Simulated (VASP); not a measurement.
# BaAs2Rh2 (I4/mmm) in VASP: single point with PBEsol

Aim: the single point of BaAs2Rh2 with PBEsol.

All numbers are computed with VASP 6.6.1; they aren't measurements. Logs are shortened: lines on timing, memory, paths and dates and some standing lists are left out, and cuts for length are marked.

### 1 The cell of the first run

Symmetry: I4/mmm, No. 139, tetragonal system. Conventional cell: a = 4.073 Å, b = 4.073 Å, c = 13.192 Å, α = 90.00°, β = 90.00°, γ = 90.00°. Within 4.7 Å of Ba (site symmetry 4/mmm) lie 10 As at 3.47 to 4.67 Å and 8 Rh at 3.88 Å and 4 Ba at 4.07 Å. Within 3.2 Å of As (site symmetry 4mm) lie 4 Rh at 2.45 Å. Within 3.2 Å of Rh (site symmetry -4m2) lie 4 As at 2.45 Å and 4 Rh at 2.88 Å.

### 2 Single point, PBEsol (21.88 Å³/atom)

INCAR reads:

```
SYSTEM = BaAs2Rh2
PREC = Accurate
ENCUT = 520
EDIFF = 1E-6
ISMEAR = 0
SIGMA = 0.1
LREAL = .FALSE.
LASPH = .TRUE.
NELM = 80
ALGO = Fast
ISIF = 2
LWAVE = .FALSE.
LCHARG = .FALSE.
GGA = PS
NBANDS = 33
```

KPOINTS reads:

```
Automatic mesh
0
G
  12 12 12
  0 0 0
```

POSCAR reads:

```
BaAs2Rh2
1.0
   -2.0363185766      2.0363185766      6.5960222858
    2.0363185766     -2.0363185766      6.5960222858
    2.0363185766      2.0363185766     -6.5960222858
Ba As Rh
1 2 2
Direct
    0.0000000000      0.0000000000      0.0000000000
    0.3537305874      0.3537305874      0.0000000000
    0.6462694126      0.6462694126      0.0000000000
    0.7500000000      0.2500000000      0.5000000000
    0.2500000000      0.7500000000      0.5000000000
```

Potentials or basis: VASP PAW PBE potentials, release 64 (Ba_sv, As, Rh_pv).

Command:

```bash
cat potpaw_PBE.64/Ba_sv/POTCAR potpaw_PBE.64/As/POTCAR potpaw_PBE.64/Rh_pv/POTCAR > POTCAR
mpirun -np 1 vasp_std > vasp.out
```

OUTCAR:

```text
SYSTEM = BaAs2Rh2
   PREC = Accurate
   ENCUT = 520
   EDIFF = 1E-6
   ISMEAR = 0
   LREAL = .FALSE.
   LASPH = .TRUE.
   NELM = 80
   ISIF = 2
   GGA = PS

 ion  position               nearest neighbor table
   1  0.000  0.000  0.000-   3 3.47   3 3.47   3 3.47   2 3.47   3 3.47   2 3.47   2 3.47   2 3.47
                             5 3.88   5 3.88   4 3.88   4 3.88   4 3.88   5 3.88   5 3.88   4 3.88
   2  0.354  0.354  0.000-   4 2.45   5 2.45   5 2.45   4 2.45   1 3.47   1 3.47   1 3.47   1 3.47

   3  0.646  0.646  0.000-   4 2.45   5 2.45   5 2.45   4 2.45   1 3.47   1 3.47   1 3.47   1 3.47

   4  0.750  0.250  0.500-   3 2.45   2 2.45   2 2.45   3 2.45   5 2.88   5 2.88   5 2.88   5 2.88
                             1 3.88   1 3.88   1 3.88   1 3.88
   5  0.250  0.750  0.500-   3 2.45   2 2.45   2 2.45   3 2.45   4 2.88   4 2.88   4 2.88   4 2.88
                             1 3.88   1 3.88   1 3.88   1 3.88

  LATTYP: Found a body centered tetragonal cell.
 ALAT       =     4.0726371532
 C/A-ratio  =     3.2391897622

  Lattice vectors:

 A1 = (  -2.0363185766,   2.0363185766,   6.5960222858)
 A2 = (   2.0363185766,  -2.0363185766,   6.5960222858)
 A3 = (   2.0363185766,   2.0363185766,  -6.5960222858)

Analysis of symmetry for initial positions (statically):
=====================================================================
 Subroutine PRICEL returns:
 Original cell was already a primitive cell.

 Routine SETGRP: Setting up the symmetry group for a
 body centered tetragonal supercell.

 Subroutine GETGRP returns: Found 16 space group operations
 (whereof 16 operations were pure point group operations)
 out of a pool of 16 trial point group operations.

The static configuration has the point symmetry D_4h.

Analysis of symmetry for dynamics (positions and initial velocities):
=====================================================================
 Subroutine PRICEL returns:
 Original cell was already a primitive cell.

 Routine SETGRP: Setting up the symmetry group for a
 body centered tetragonal supercell.

 Subroutine GETGRP returns: Found 16 space group operations
 (whereof 16 operations were pure point group operations)
 out of a pool of 16 trial point group operations.

The dynamic configuration has the point symmetry D_4h.

 Subroutine INISYM returns: Found 16 space group operations
 (whereof 16 operations are pure point group operations),
 and found     1 'primitive' translations

----------------------------------------------------------------------------------------

                                     Primitive cell

  volume of cell :     109.4041

  direct lattice vectors                    reciprocal lattice vectors
    -2.036318577  2.036318577  6.596022286     0.000000000  0.245541148  0.075803261
     2.036318577 -2.036318577  6.596022286     0.245541148  0.000000000  0.075803261
     2.036318577  2.036318577 -6.596022286     0.245541148  0.245541148  0.000000000

  length of vectors
     7.197270086  7.197270086  7.197270086     0.256975854  0.256975854  0.347247621

  position of ions in fractional coordinates (direct lattice)
     0.000000000  0.000000000  0.000000000
     0.353730587  0.353730587  0.000000000
     0.646269413  0.646269413  0.000000000
     0.750000000  0.250000000  0.500000000
     0.250000000  0.750000000  0.500000000

  ion indices of the primitive-cell ions
   primitive index   ion index
                 1           1
                 2           2
                 3           3
                 4           4
                 5           5

----------------------------------------------------------------------------------------

 KPOINTS: Automatic mesh

Automatic generation of k-mesh.
 Grid dimensions read from file:
 generate k-points for:   12   12   12

 Generating k-lattice:

  Cartesian coordinates                     Fractional coordinates (reciprocal lattice)
     0.000000000  0.020461762  0.006316938     0.083333333 -0.000000000  0.000000000
     0.020461762  0.000000000  0.006316938    -0.000000000  0.083333333  0.000000000
     0.020461762  0.020461762  0.000000000     0.000000000  0.000000000  0.083333333

  Length of vectors
     0.021414654  0.021414654  0.028937302

  Shift w.r.t. Gamma in fractional coordinates (k-lattice)
     0.000000000  0.000000000  0.000000000

 Subroutine IBZKPT returns following result:
 ===========================================

 Found    163 irreducible k-points:

 Following reciprocal coordinates:
            Coordinates               Weight
  0.000000  0.000000  0.000000      1.000000
  0.083333  0.000000  0.000000      8.000000
  0.166667  0.000000 -0.000000      8.000000
  0.250000  0.000000  0.000000      8.000000
  0.333333 -0.000000  0.000000      8.000000
  0.416667  0.000000  0.000000      8.000000
[... 16 lines left out ...]
  0.500000  0.166667  0.000000     16.000000
 -0.416667  0.166667 -0.000000     16.000000
 [... further k-points ...]
   k-points           NKPTS =    163   k-points in BZ     NKDIM =    163   number of bands    NBANDS=     33
   number of dos      NEDOS =    301   number of ions     NIONS =      5
   total plane-waves  NPLWV = 157464
   dimension x,y,z NGX =    54 NGY =   54 NGZ =   54
   dimension x,y,z NGXF=   108 NGYF=  108 NGZF=  108
   ions per type =               1   2   2
   NGX,Y,Z   is equivalent  to a cutoff of  12.47, 12.47, 12.47 a.u.
   NGXF,Y,Z  is equivalent  to a cutoff of  24.95, 24.95, 24.95 a.u.
 SYSTEM =  BaAs2Rh2
   PREC   = accura    normal or accurate (medium, high low for compatibility)
   ISTART =      0    job   : 0-new  1-cont  2-samecut
   ICHARG =      2    charge: 1-file 2-atom 10-const
   ISPIN  =      1    spin polarized calculation?
   LNONCOLLINEAR =      F non collinear calculations
   LSORBIT =      F    spin-orbit coupling
   LASPH  =      T    aspherical Exc in radial PAW
   ENCUT  =  520.0 eV  38.22 Ry    6.18 a.u.  13.38 13.38 13.38*2*pi/ulx,y,z
   NELM   =     80;   NELMIN=  2; NELMDL= -5     # of ELM steps
   EDIFF  = 0.1E-05   stopping-criterion for ELM
   LREAL  =      F    real-space projection
   EDIFFG = 0.1E-04   stopping-criterion for IOM
   NSW    =      0    number of steps for IOM
   IBRION =     -1    ionic relax: 0-MD 1-quasi-New 2-CG
   NFREE  =      0    steps in history (QN), initial steepest desc. (CG)
   ISIF   =      2    stress and relaxation
   ISYM   =      2    0-nonsym 1-usesym 2-fastsym
   POTIM  = 0.5000    time-step for ionic-motion
   TEBEG  =    0.0;   TEEND  =   0.0 temperature during run
   PSTRESS=    0.0 pullay stress
   NELECT =      50.0000    total number of electrons
   NUPDOWN=      -1.0000    fix difference up-down
   EMIN   =  10.00;   EMAX   =-10.00  energy-range for DOS
   EFERMI =   0.00;   METHOD = LEGACY
   ISMEAR =     0;   SIGMA  =   0.10  broadening in eV -4-tet -1-fermi 0-gaus
   EFERMI_NEDOS =   21; number of points for ismear=-14 and -15
   IALGO  =     68    algorithm
   IMIX   =      4    mixing-type and parameters
     AMIX     =   0.40;   BMIX     =  1.00
     AMIX_MAG =   1.60;   BMIX_MAG =  1.00
  volume/ion in A,a.u.               =      21.88       147.66
  Fermi-wavevector in a.u.,A,eV,Ry     =   1.261015  2.382973 21.635431  1.590159
  Thomas-Fermi vector in A             =   2.394496
   LORBIT       =      0    0 simple, 1 ext, 2 COOP (PROOUT), +10 PAW based schemes
   GGA     = PS    functional components
   LHFCALC =     F    Hartree Fock is set to
   AEXX    =    0.0000 exact exchange contribution
   IVDW    =     0    specifies the selected vdW correction
   LEPSILON=     F    determine dielectric tensor
   LRPA    =     F    only Hartree local field effects (RPA)
 non-spin polarized calculation
 RMM-DIIS sequential band-by-band and
 Gauss-broadening in eV      SIGMA  =   0.10
  energy-cutoff  :      520.00
  volume of cell :      109.40
 maximum number of plane-waves:      2970
 NGX is ok and might be reduce to    54
   NGX = 27   NGY = 27   NGZ = 27

 number of electron      50.0000004 magnetization

 Free energy of the ion-electron system (eV)
  ---------------------------------------------------
  ext. energy  EPLUGINS =         0.00000000
  ---------------------------------------------------
  free energy    TOTEN  =       -32.71276781 eV

  energy without entropy =      -32.69636568  energy(sigma->0) =      -32.70456674

 E-fermi :   6.3448     XC(G=0): -10.7982

 val. band max:        6.3379599701   @ k =   0.4167   0.0000   0.0000
 cond. band min:       6.3556625642   @ k =  -0.0833  -0.4167   0.0833
 fundamental gap:      0.0177025941
 Fermi energy:         6.3447713278

 k-point     1 :       0.0000    0.0000    0.0000
  band No.  band energies     occupation
      1     -40.5373      2.00000
      2     -40.5373      2.00000
      3     -40.3561      2.00000
      4     -40.3561      2.00000
      5     -40.3248      2.00000
      6     -40.2805      2.00000
[... 25 lines left out ...]
     32      11.0746      0.00000
     33      11.2209      0.00000

 k-point     2 :       0.0833    0.0000    0.0000
  band No.  band energies     occupation
      1     -40.5345      2.00000
      2     -40.5342      2.00000
      3     -40.3596      2.00000
      4     -40.3592      2.00000
      5     -40.3241      2.00000
      6     -40.2812      2.00000
[... 25 lines left out ...]
     32      10.7178      0.00000
     33      11.1310      0.00000
[... 754 lines left out ...]
     32      10.4591      0.00000
     33      11.1496      0.00000

 k-point    24 :      -0.4167    0.1667   -0.0000
  band No.  band energies     occupation
      1     -40.5245      2.00000
      2     -40.4842      2.00000
      3     -40.4156      2.00000
      4     -40.3747      2.00000
      5     -40.3071      2.00000
      6     -40.2972      2.00000
[... 25 lines left out ...]
     32      10.5486      0.00000
     33      11.1686      0.00000

 [... further k-points ...]

------------------------ aborting loop because EDIFF is reached ----------------------------------------

  FORCE on cell =-STRESS in cart. coord.  units (eV):
  Direction    XX          YY          ZZ          XY          YZ          ZX
  --------------------------------------------------------------------------------------
  -------------------------------------------------------------------------------------
  Total       -2.4873659     -2.4873659     -2.4679382      0.0000000     -0.0000000      0.0000000
  in kB      -36.4264386    -36.4264386    -36.1419270      0.0000000     -0.0000000      0.0000000
  external PRESSURE =     -36.3316014 kB  Pullay stress =       0.0000000 kB

 VOLUME and BASIS-vectors are now :
 -----------------------------------------------------------------------------
  energy-cutoff  :      520.00
  volume of cell :      109.40
      direct lattice vectors                 reciprocal lattice vectors
    -2.036318577  2.036318577  6.596022286     0.000000000  0.245541148  0.075803261
     2.036318577 -2.036318577  6.596022286     0.245541148  0.000000000  0.075803261
     2.036318577  2.036318577 -6.596022286     0.245541148  0.245541148  0.000000000

 POSITION                                       TOTAL-FORCE (eV/Angst)
 -----------------------------------------------------------------------------------
      0.00000      0.00000      0.00000        -0.000000     -0.000000      0.000000
      0.00000      0.00000      4.66643         0.000000      0.000000      0.001565
      0.00000      0.00000      8.52561        -0.000000     -0.000000     -0.001565
     -0.00000      2.03632      3.29801        -0.000000     -0.000000     -0.000000
      2.03632     -0.00000      3.29801        -0.000000     -0.000000      0.000000
 -----------------------------------------------------------------------------------
    total drift:                               -0.000000      0.000000      0.000000

  FREE ENERGIE OF THE ION-ELECTRON SYSTEM (eV)
  ---------------------------------------------------
  free  energy   TOTEN  =       -32.7127678059 eV

  energy  without entropy=      -32.6963656800  energy(sigma->0) =      -32.70456674
```

It took 34 min on 1 thread of Intel Xeon Platinum 8259CL at 2.50GHz (Skylake/Cascade Lake), shared host; peak memory 0.82 GiB.

What came out:

| Item | Value |
| --- | --- |
| Free energy | -32.7128 eV |
| Pressure | -3.6 GPa |
| Band gap on the k mesh | zero (bands 25 and 26 overlap by 2.06 eV) |

Levels at points of the mesh, in eV from the Fermi level:
```tsv
k point	band 23	band 24	band 25	band 26	band 27	band 28
(0.00, 0.00, 0.00)	-0.88	-0.88	-0.17	0.16	1.74	1.96
(0.50, 0.00, 0.00)	-2.29	-2.14	0.23	0.56	0.81	1.69
(0.50, 0.50, 0.00)	-1.90	-1.77	-1.77	-1.31	0.16	0.33
(0.50, 0.50, 0.50)	-0.78	-0.56	-0.56	-0.17	0.76	1.97
```

Caveat: the cell stands under tension; the PAW data sets were made with another functional, which shifts forces and pressure a little; spin-orbit coupling is left out, which moves the levels of the heavy elements.
